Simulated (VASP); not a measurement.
MgAl2C2: relaxation of cell and atoms with PBE

The system is MgAl2C2.

```
Mg Al C
1.0
     3.37700    0.00000    0.00000
    -1.68850    2.92457    0.00000
     0.00000    0.00000    5.81700
Mg Al C
1 2 2
Direct
  0.06569 0.04554 0.05986
  0.31691 0.65528 0.36233
  0.65024 0.32195 0.60773
  0.31691 0.65528 0.71963
  0.65024 0.32195 0.25043
```

The cell isn't the ideal one: all Mg atoms moved 0.5 Å in one direction.

* Program: VASP 6.6.1
* Task: relaxation of cell and atoms
* Functional: PBE
* Potentials or basis: VASP PAW PBE potentials, release 64 (Mg, Al, C)
* Cutoff: 600 eV
* k mesh: 9 × 9 × 5
* Occupations: gaussian, width 0.05 eV
* Spin: no spin polarisation
* Further INCAR settings: ALGO = Normal; EDIFF = 1e-07; IBRION = 2; EDIFFG = -0.01; NSW = 40; ISIF = 3

The relaxed volume is 11.57 Å³/atom, the relaxed cell is a = 3.390 Å, b = 3.389 Å, c = 5.817 Å, α = 90.00°, β = 89.98°, γ = 119.99° and the space group after relaxing (to 0.05 Å) is P-3m1 (No. 164). The energy gained by relaxing is 289.3 meV/atom and the ionic steps are 22. The pressure after relaxing is 0.0 GPa, the largest force after relaxing is 0.007 eV/Å and the band gap on the k mesh is 1.81 eV, indirect (least direct gap 3.01 eV).

Forces in eV/Å, atoms in the order of the input:
```
Mg   0.004  0.005  0.001
Al  -0.002 -0.002  0.000
Al   0.001 -0.001 -0.001
C    0.000  0.001 -0.002
C   -0.002 -0.004  0.002
```

The path:
```
step  energy change (eV)  largest force (eV/Å)  pressure (GPa)  volume (Å³)
   1              0.0000                4.8433            9.38        57.45
   2             -1.1585                0.7128           -8.40        63.20
   3             -1.1648                0.6902           -7.51        62.73
   4             -1.3324                0.9178            1.95        58.38
   5             -1.3347                0.8442            0.84        58.79
   6             -1.3779                0.5284            0.21        58.64
   7             -1.3997                0.4956           -0.41        58.40
   8             -1.4273                0.2560           -0.40        57.98
   9             -1.4283                0.2890           -0.36        57.88
  10             -1.4378                0.1672            0.57        57.55
  11             -1.4384                0.1829            0.90        57.44
  12             -1.4436                0.0674           -0.04        57.89
  13             -1.4436                0.0664           -0.03        57.88
  14             -1.4450                0.0651           -0.06        57.94
  15             -1.4451                0.0863           -0.07        57.96
  16             -1.4458                0.0303           -0.02        57.92
  17             -1.4459                0.0411            0.01        57.91
  18             -1.4462                0.0209           -0.07        57.90
  19             -1.4462                0.0219           -0.08        57.90
  20             -1.4462                0.0174            0.10        57.82
  21             -1.4463                0.0103            0.03        57.85
  22             -1.4463                0.0068            0.01        57.86
```

Final structure:
```yaml
crystal:
  lattice:
    - [3.38968, 0.00042, 0.00063]
    - [-1.69439, 2.93454, 0.00027]
    - [0.00055, 0.00035, 5.81672]
  atoms:
    - { symbol: Mg, position: [0.99944, 0.99952, 0.99998] }
    - { symbol: Al, position: [0.33359, 0.66688, 0.34992] }
    - { symbol: Al, position: [0.66666, 0.33334, 0.65009] }
    - { symbol: C, position: [0.33319, 0.66654, 0.73020] }
    - { symbol: C, position: [0.66713, 0.33372, 0.26980] }
```

Levels at points of the mesh, in eV from the valence-band top:
```
           k point  band 5  band 6  band 7  band 8  band 9  band 10  band 11  band 12
(0.00, 0.00, 0.00)   -1.06   -0.21   -0.19   -0.19    3.22     4.47     6.64     6.65
```

Wall time 17 min on 1 thread of Intel(R) Xeon(R) Platinum 8488C (Sapphire Rapids), on a shared host, peak memory 0.37 GiB.

Caveat: an odd mesh through Γ misses points on the zone boundary, where band edges often lie. PBE usually gives volumes a little too large and moduli too small.
